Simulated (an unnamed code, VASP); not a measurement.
## WS2 (Tungstenite): VASP beside the unnamed code

Aim: how closely do two programs agree when they are given the same cell, functional and k mesh? The cell is taken from a series of runs on this material, whose earlier steps may have relaxed, scaled, displaced or heated it; both programs get it as it stands.

Method: plane waves, with VASP 6.6.1 beside it; PBEsol, in the unnamed code.

### 1. The structure

The structure is hexagonal, space group P6_3/mmc (No. 194). The conventional cell has a = 3.115 Å, b = 3.115 Å, c = 11.778 Å, α = 90.00°, β = 90.00°, γ = 120.00°. W has 6 S at 2.39 Å nearest. Nearest to S lie 3 W at 2.39 Å. Farther neighbours and most contacts between anions are not listed.

### 2. VASP: dielectric response, PBEsol

The response to a field tests empty states and converges slowly with the mesh.

Lines of VASP's logs that name or quote its potential files are left out.

The input, INCAR:

```
SYSTEM = WS2
PREC = Accurate
ENCUT = 520
EDIFF = 1E-08
NELM = 120
ISMEAR = 0
SIGMA = 0.01
LREAL = .FALSE.
ALGO = Normal
GGA = PS
NBANDS = 24
LASPH = .TRUE.
LORBIT = 11
LWAVE = .FALSE.
LCHARG = .FALSE.
ISIF = 2
LEPSILON = .TRUE.
GGA_COMPAT = .FALSE.
EFERMI = MIDGAP
KPAR = 2
```

The input, POSCAR:

```
WS2
1.0
    3.1149316714      0.0000000000      0.0000000000
   -1.5574658357      2.6976099585      0.0000000000
    0.0000000000      0.0000000000     11.7784808861
W S
2 4
Direct
    0.3333333334      0.6666666668      0.2500000000
    0.6666666668      0.3333333334      0.7500000000
    0.3333333334      0.6666666668      0.6165091850
    0.6666666668      0.3333333334      0.1165091850
    0.3333333334      0.6666666668      0.8834908150
    0.6666666668      0.3333333334      0.3834908150
```

The input, KPOINTS:

```
Automatic mesh
0
Gamma
8 8 2
0 0 0
```

The projector-augmented-wave data sets are W and S (PBE family, release 64).

The run is started by

```bash
$ mpirun -np 2 vasp_std
```

Numbers of over 12 decimals in the logs are rounded to 6 here.

The log of the run:

```text
[banner, memory and clock lines left out]
running    2 mpi-ranks, on    1 nodes
 distrk:  each k-point on    1 cores,    2 groups
 distr:  one band on    1 cores,    1 groups

 POSCAR found type information on POSCAR W S
 POSCAR found :  2 types and       6 ions
|                                                                             |
|               ----> ADVICE to this user running VASP <----                  |
|                                                                             |
|     You enforced a specific xc type in the INCAR file but a different       |
|     [... a line on the potential file left out ...]
|     I HOPE YOU KNOW WHAT YOU ARE DOING!                                     |
|                                                                             |

 LDA part: xc-table for (Slater+PW92), standard interpolation
 POSCAR, INCAR and KPOINTS ok, starting setup
 FFT: planning ... GRIDC
 FFT: planning ... GRID_SOFT
 FFT: planning ... GRID
 WAVECAR not read
 entering main loop
       N       E                     dE             d eps       ncg     rms          rms(c)
DAV:   1     0.188594104178E+03    0.18859E+03   -0.16592E+04   960   0.135E+03
DAV:   2    -0.379813118935E+02   -0.22658E+03   -0.21666E+03  1296   0.292E+02
DAV:   3    -0.528053977384E+02   -0.14824E+02   -0.14712E+02  1304   0.704E+01
DAV:   4    -0.531175201222E+02   -0.31212E+00   -0.31136E+00  1272   0.117E+01
DAV:   5    -0.531266356607E+02   -0.91155E-02   -0.91103E-02  1360   0.171E+00    0.428E+01
DAV:   6    -0.509952757628E+02    0.21314E+01   -0.86231E+00  1416   0.148E+01    0.196E+01
DAV:   7    -0.507120756350E+02    0.28320E+00   -0.32620E+00  1264   0.102E+01    0.886E+00
DAV:   8    -0.505794765901E+02    0.13260E+00   -0.48453E-01  1312   0.456E+00    0.141E+00
DAV:   9    -0.505745732514E+02    0.49033E-02   -0.68740E-02  1336   0.146E+00    0.620E-01
DAV:  10    -0.505724820772E+02    0.20912E-02   -0.16443E-02  1336   0.741E-01    0.301E-01
DAV:  11    -0.505723682716E+02    0.11381E-03   -0.17206E-03  1344   0.247E-01    0.929E-02
DAV:  12    -0.505723488769E+02    0.19395E-04   -0.30043E-04  1312   0.116E-01    0.644E-02
DAV:  13    -0.505723511440E+02   -0.22671E-05   -0.19526E-05  1336   0.252E-02    0.125E-02
DAV:  14    -0.505723502394E+02    0.90457E-06   -0.22048E-06  1424   0.781E-03    0.466E-03
DAV:  15    -0.505723504050E+02   -0.16551E-06   -0.24287E-07  1256   0.299E-03    0.453E-03
DAV:  16    -0.505723504493E+02   -0.44321E-07   -0.25643E-08  1024   0.919E-04    0.169E-03
DAV:  17    -0.505723504581E+02   -0.88662E-08   -0.15457E-08   848   0.704E-04
   1 F= -.50572350E+02 E0= -.50572350E+02  d E =0.000000E+00
 Linear response reoptimize wavefunctions to high precision
DAV:   1    -0.505723504597E+02   -0.16053E-08   -0.33347E-09   944   0.305E-04
DAV:   2    -0.505723504597E+02    0.40018E-10   -0.53738E-10   784   0.134E-04
 Linear response G [H, r] |phi>, progress :
  Direction:   1
       N       E                     dE             d eps       ncg     rms
RMM:   1    -0.196092206706E+03   -0.19609E+03   -0.20596E+02  2508   0.975E+01
RMM:   2    -0.151312291333E+03    0.44780E+02   -0.22542E+01  1562   0.283E+01
RMM:   3    -0.151828648026E+03   -0.51636E+00   -0.14863E+00  1673   0.449E+00
RMM:   4    -0.151872232055E+03   -0.43584E-01   -0.69543E-02  1713   0.935E-01
RMM:   5    -0.151874226693E+03   -0.19946E-02   -0.46657E-03  1770   0.211E-01
RMM:   6    -0.151874366449E+03   -0.13976E-03   -0.34779E-04  1790   0.515E-02
RMM:   7    -0.151874376081E+03   -0.96319E-05   -0.73347E-05  1851   0.158E-02
RMM:   8    -0.151874376199E+03   -0.11796E-06   -0.61041E-05  1911   0.730E-03
RMM:   9    -0.151874377545E+03   -0.13461E-05   -0.26854E-04  1934   0.537E-03
RMM:  10    -0.151874377115E+03    0.43010E-06    0.24044E-06  1809   0.483E-03
RMM:  11    -0.151874377095E+03    0.19333E-07   -0.14427E-04  1645   0.467E-03
RMM:  12    -0.151874377302E+03   -0.20636E-06   -0.12241E-04  1557   0.463E-03
RMM:  13    -0.151874377044E+03    0.25809E-06   -0.13061E-04  1524   0.462E-03
 Linear response G [H, r] |phi>, progress :
  Direction:   2
       N       E                     dE             d eps       ncg     rms
RMM:   1    -0.207743011890E+03   -0.20774E+03   -0.41245E+02  2497   0.953E+01
RMM:   2    -0.162337797853E+03    0.45405E+02   -0.19501E+01  1593   0.266E+01
RMM:   3    -0.162881961635E+03   -0.54416E+00   -0.15621E+00  1676   0.418E+00
RMM:   4    -0.162925457750E+03   -0.43496E-01   -0.62510E-02  1713   0.887E-01
RMM:   5    -0.162927406590E+03   -0.19488E-02   -0.50081E-03  1749   0.207E-01
RMM:   6    -0.162927562530E+03   -0.15594E-03   -0.41521E-04  1785   0.525E-02
RMM:   7    -0.162927572618E+03   -0.10088E-04   -0.13314E-04  1846   0.168E-02
RMM:   8    -0.162927572770E+03   -0.15178E-06   -0.13125E-04  1906   0.772E-03
[...]
RMM:  12    -0.162927582911E+03   -0.10035E-04   -0.14973E-04  1534   0.501E-03
RMM:  13    -0.162927574347E+03    0.85641E-05    0.14811E-04  1512   0.500E-03
 Linear response G [H, r] |phi>, progress :
  Direction:   3
       N       E                     dE             d eps       ncg     rms
RMM:   1    -0.214322996274E+03   -0.21432E+03   -0.31172E+02  2439   0.983E+01
RMM:   2    -0.158236236829E+03    0.56087E+02   -0.26115E+01  1509   0.276E+01
[...]
RMM:   9    -0.385899436341E+01    0.57879E-09   -0.13687E-06  1387   0.640E-04
RMM:  10    -0.385899435844E+01    0.49713E-08   -0.33534E-06  1342   0.583E-04
RMM:  11    -0.385899436013E+01   -0.16936E-08    0.58361E-07  1245   0.581E-04
RMM:  12    -0.385899436381E+01   -0.36746E-08   -0.88420E-07  1213   0.565E-04
RMM:  13    -0.385899436570E+01   -0.18893E-08   -0.10169E-06  1182   0.560E-04
 change of polarisation eV/A/(eV/A) component  2 :    -1.034     7.718    -0.000
 dielectric tensor                  component  2 :    -1.891    15.111    -0.000
 Linear response to external field (no local field effect), progress :
  Direction:   3
       N       E                     dE             d eps       ncg     rms          rms(c)
RMM:   1    -0.255329841626E+01   -0.25533E+01   -0.12570E+01  1872   0.799E+00
RMM:   2    -0.270503306039E+01   -0.15173E+00   -0.89018E-02  1545   0.149E+00
RMM:   3    -0.270825316756E+01   -0.32201E-02   -0.50613E-03  1671   0.232E-01
RMM:   4    -0.270845497374E+01   -0.20181E-03   -0.28780E-04  1721   0.476E-02
RMM:   5    -0.270846754537E+01   -0.12572E-04   -0.28224E-05  1766   0.119E-02
RMM:   6    -0.270846842316E+01   -0.87779E-06   -0.35940E-06  1685   0.310E-03
RMM:   7    -0.270846846311E+01   -0.39955E-07   -0.17448E-06  1593   0.115E-03
RMM:   8    -0.270846846160E+01    0.15131E-08   -0.21165E-06  1411   0.684E-04
RMM:   9    -0.270846846315E+01   -0.15469E-08   -0.73275E-08  1315   0.588E-04
 change of polarisation eV/A/(eV/A) component  3 :    -0.000    -0.000     5.417
 dielectric tensor                  component  3 :    -0.000    -0.000    10.904
 Linear response to external field, progress :
  Direction:   1
       N       E                     dE             d eps       ncg     rms          rms(c)
RMM:   1    -0.375882672179E+01   -0.37588E+01   -0.22622E+01  3908   0.843E+00
RMM:   2    -0.388366993438E+01   -0.12484E+00   -0.13911E-01  3297   0.157E+00    0.364E+00
RMM:   3    -0.375065432557E+01    0.13302E+00   -0.15382E-01  3516   0.175E+00    0.199E+00
RMM:   4    -0.384969134509E+01   -0.99037E-01   -0.12290E-01  3510   0.160E+00    0.420E-01
RMM:   5    -0.387985356055E+01   -0.30162E-01   -0.64347E-03  3568   0.433E-01    0.451E-02
RMM:   6    -0.387711560818E+01    0.27380E-02   -0.28192E-04  3640   0.792E-02    0.270E-02
RMM:   7    -0.387785659467E+01   -0.74099E-03   -0.33216E-05  3685   0.224E-02    0.522E-03
RMM:   8    -0.387817087866E+01   -0.31428E-03    0.57419E-07  3700   0.598E-03    0.209E-03
RMM:   9    -0.387819325388E+01   -0.22375E-04    0.29041E-06  3793   0.242E-03    0.721E-04
RMM:  10    -0.387819731298E+01   -0.40591E-05    0.15339E-06  3815   0.114E-03    0.127E-04
RMM:  11    -0.387820136550E+01   -0.40525E-05    0.21725E-06  3833   0.646E-04    0.507E-05
RMM:  12    -0.387820049089E+01    0.87461E-06    0.81215E-07  3369   0.499E-04    0.134E-05
RMM:  13    -0.387820039191E+01    0.98983E-07   -0.74431E-08  2547   0.463E-04    0.765E-06
 change of polarisation eV/A/(eV/A) component  1 :     7.348    -0.356     0.000
 dielectric tensor                  component  1 :    14.434    -0.651     0.000
 Linear response to external field, progress :
  Direction:   2
       N       E                     dE             d eps       ncg     rms          rms(c)
RMM:   1    -0.376023886056E+01   -0.37602E+01   -0.22636E+01  3902   0.842E+00
RMM:   2    -0.388389085692E+01   -0.12365E+00   -0.13760E-01  3310   0.156E+00    0.364E+00
RMM:   3    -0.375068463642E+01    0.13321E+00   -0.15311E-01  3501   0.175E+00    0.199E+00
RMM:   4    -0.384966372898E+01   -0.98979E-01   -0.12304E-01  3508   0.160E+00    0.421E-01
RMM:   5    -0.387967224153E+01   -0.30009E-01   -0.63517E-03  3573   0.430E-01    0.490E-02
RMM:   6    -0.387767157445E+01    0.20007E-02   -0.27819E-04  3653   0.809E-02    0.287E-02
RMM:   7    -0.387748597656E+01    0.18560E-03   -0.32545E-05  3667   0.248E-02    0.112E-02
RMM:   8    -0.387815950916E+01   -0.67353E-03   -0.34576E-06  3697   0.746E-03    0.235E-03
RMM:   9    -0.387817870974E+01   -0.19201E-04   -0.71277E-06  3760   0.267E-03    0.686E-04
RMM:  10    -0.387819735686E+01   -0.18647E-04    0.13625E-06  3832   0.113E-03    0.158E-04
RMM:  11    -0.387819937282E+01   -0.20160E-05   -0.47148E-07  3819   0.613E-04    0.763E-05
RMM:  12    -0.387819925651E+01    0.11631E-06   -0.39351E-07  3520   0.499E-04    0.177E-05
RMM:  13    -0.387819920850E+01    0.48008E-07   -0.14237E-06  2630   0.452E-04    0.717E-06
 change of polarisation eV/A/(eV/A) component  2 :    -0.347     7.348    -0.000
 dielectric tensor                  component  2 :    -0.635    14.434    -0.000
 Linear response to external field, progress :
  Direction:   3
       N       E                     dE             d eps       ncg     rms          rms(c)
RMM:   1    -0.255329841626E+01   -0.25533E+01   -0.12570E+01  1872   0.799E+00
RMM:   2    -0.270503327187E+01   -0.15173E+00   -0.89026E-02  1548   0.149E+00    0.517E+00
RMM:   3    -0.196418979408E+01    0.74084E+00   -0.27485E+00  1579   0.509E+00    0.260E+00
RMM:   4    -0.198000960856E+01   -0.15820E-01   -0.29311E-01  1692   0.162E+00    0.126E+00
RMM:   5    -0.200582459163E+01   -0.25815E-01   -0.49334E-02  1625   0.874E-01    0.390E-01
RMM:   6    -0.201047721420E+01   -0.46526E-02   -0.37282E-03  1700   0.233E-01    0.280E-01
RMM:   7    -0.201754895098E+01   -0.70717E-02   -0.10590E-03  1746   0.125E-01    0.109E-01
RMM:   8    -0.201518599246E+01    0.23630E-02   -0.29701E-04  1733   0.841E-02    0.324E-02
RMM:   9    -0.201559860547E+01   -0.41261E-03    0.11409E-04  1767   0.230E-02    0.253E-02
RMM:  10    -0.201554794362E+01    0.50662E-04    0.18667E-04  1803   0.823E-03    0.114E-02
RMM:  11    -0.201556208964E+01   -0.14146E-04    0.79529E-05  1752   0.700E-03    0.164E-03
RMM:  12    -0.201556129328E+01    0.79636E-06    0.13303E-07  1825   0.179E-03    0.113E-03
RMM:  13    -0.201556321461E+01   -0.19213E-05    0.65978E-05  1850   0.788E-04    0.365E-04
RMM:  14    -0.201556366162E+01   -0.44701E-06    0.88768E-05  1915   0.626E-04    0.132E-04
RMM:  15    -0.201556254243E+01    0.11192E-05    0.11073E-04  1599   0.477E-04    0.560E-05
RMM:  16    -0.201556637628E+01   -0.38338E-05    0.89959E-05  1366   0.454E-04    0.229E-05
RMM:  17    -0.201556655986E+01   -0.18359E-06    0.84768E-05  1276   0.448E-04    0.548E-06
 change of polarisation eV/A/(eV/A) component  3 :    -0.000    -0.000     3.848
 dielectric tensor                  component  3 :    -0.000    -0.000     8.036
 Born effective charges drift removed
```

Hardware: 2 MPI ranks of Intel Xeon Platinum 8259CL at 2.50GHz (Skylake/Cascade Lake), shared host.

Parts of OUTCAR (step 2):

```text
ion  position               nearest neighbor table
   1  0.333  0.667  0.250-   4 2.39   6 2.39   4 2.39   6 2.39   4 2.39   6 2.39
   2  0.667  0.333  0.750-   3 2.39   5 2.39   3 2.39   5 2.39   3 2.39   5 2.39
   3  0.333  0.667  0.617-   2 2.39   2 2.39   2 2.39
   4  0.667  0.333  0.117-   1 2.39   1 2.39   1 2.39
   5  0.333  0.667  0.883-   2 2.39   2 2.39   2 2.39
   6  0.667  0.333  0.383-   1 2.39   1 2.39   1 2.39

  LATTYP: Found a hexagonal cell.
 ALAT       =     3.1149316714
 C/A-ratio  =     3.7812967117

 Subroutine GETGRP returns: Found 24 space group operations
 (whereof 12 operations were pure point group operations)

The static configuration has the point symmetry D_3d.
 The point group associated with its full space group is D_6h.

 Found     20 irreducible k-points:

   k-points           NKPTS =     20   k-points in BZ     NKDIM =     20   number of bands    NBANDS=     24

   dimension x,y,z NGX =    24 NGY =   24 NGZ =   90
   dimension x,y,z NGXF=    48 NGYF=   48 NGZF=  180

   ENCUT  =  520.0 eV  38.22 Ry    6.18 a.u.   5.79  5.79 21.90*2*pi/ulx,y,z

   NELECT =      36.0000    total number of electrons

 k-points in reciprocal lattice and weights: Automatic mesh
   0.00000000  0.00000000  0.00000000       0.008
   0.12500000  0.00000000  0.00000000       0.047
   0.25000000  0.00000000  0.00000000       0.047
   0.37500000  0.00000000  0.00000000       0.047
   0.50000000  0.00000000  0.00000000       0.023
   0.12500000  0.12500000  0.00000000       0.047
   0.25000000  0.12500000  0.00000000       0.094
   0.37500000  0.12500000  0.00000000       0.094
   0.25000000  0.25000000  0.00000000       0.047
[...]
0.25000000  0.25000000  0.50000000       0.047
   0.37500000  0.25000000  0.50000000       0.047

 average (electrostatic) potential at core
       1 -38.7062       2 -38.7062       3 -84.9707       4 -84.9707       5 -84.9707
       6 -84.9707

  Total        2.2444334      2.2444334      2.5044339      0.0000000      0.0000000     -0.0000000
  in kB       36.3329231     36.3329232     40.5418155      0.0000000      0.0000000     -0.0000000
  external PRESSURE =      37.7358873 kB  Pullay stress =       0.0000000 kB

  energy-cutoff  :      520.00
  volume of cell :       98.97
      direct lattice vectors                 reciprocal lattice vectors
     3.114931671  0.000000000  0.000000000     0.321034329  0.185349256  0.000000000
    -1.557465836  2.697609959  0.000000000     0.000000000  0.370698513  0.000000000
     0.000000000  0.000000000 11.778480886     0.000000000  0.000000000  0.084900592

 POSITION                                       TOTAL-FORCE (eV/Angst)
 -----------------------------------------------------------------------------------
      0.00000      1.79841      2.94462         0.000000     -0.000000     -0.000000
      1.55747      0.89920      8.83386         0.000000     -0.000000     -0.000000
      0.00000      1.79841      7.26154        -0.000000      0.000000      0.030134
      1.55747      0.89920      1.37230         0.000000     -0.000000      0.030134
      0.00000      1.79841     10.40618        -0.000000      0.000000     -0.030134
      1.55747      0.89920      4.51694        -0.000000     -0.000000     -0.030134
 -----------------------------------------------------------------------------------
    total drift:                               -0.000000     -0.000000      0.000000

 MACROSCOPIC STATIC DIELECTRIC TENSOR (including local field effects in DFT)
 ------------------------------------------------------
          14.433870     0.000000     0.000000
           0.000000    14.433870    -0.000000
           0.000000    -0.000000     8.036012
 ------------------------------------------------------

 PIEZOELECTRIC TENSOR (including local field effects)  for field in x, y, z        (C/m^2)
          XX          YY          ZZ          XY          YZ          ZX
  --------------------------------------------------------------------------------
  x     0.00000     0.00000     0.00000     0.00000     0.00000     0.00000
  y     0.00000     0.00000     0.00000     0.00000     0.00000     0.00000
  z     0.00000     0.00000     0.00000     0.00000     0.00000     0.00000

 BORN EFFECTIVE CHARGES (including local field effects) (in |e|, cummulative output)
 ---------------------------------------------------------------------------------
 ion    1
    1    -0.71693     0.00000     0.00000
    2     0.00000    -0.71693     0.00000
    3     0.00000    -0.00000    -0.66254
 ion    2
    1    -0.71693     0.00000     0.00000
    2     0.00000    -0.71693     0.00000
    3     0.00000    -0.00000    -0.66254
 ion    3
    1     0.35847     0.00000     0.00000
    2     0.00000     0.35847     0.00000
    3     0.00000     0.00000     0.33127
 ion    4
    1     0.35847     0.00000     0.00000
    2     0.00000     0.35847     0.00000
    3     0.00000    -0.00000     0.33127
 ion    5
    1     0.35847     0.00000     0.00000
    2     0.00000     0.35847     0.00000
    3     0.00000    -0.00000     0.33127
 ion    6
    1     0.35847     0.00000     0.00000
    2     0.00000     0.35847     0.00000
    3     0.00000     0.00000     0.33127
```

[end of part 1 of 2]

[Lines on the potential files, build, host, timing and source positions are cut from VASP's logs without a mark.]

[Logs are printed without paths, hosts, clocks, repeated set-up lines and the standing remarks that a program may print on its own settings, such as how far it seeks lower states.]

[Hosts, paths, dates, database ids (printed as entryN), source tags and the programs' standing remarks are cut or masked in the printed files.]

[VASP runs that did not converge can be left out without a line of their own.]
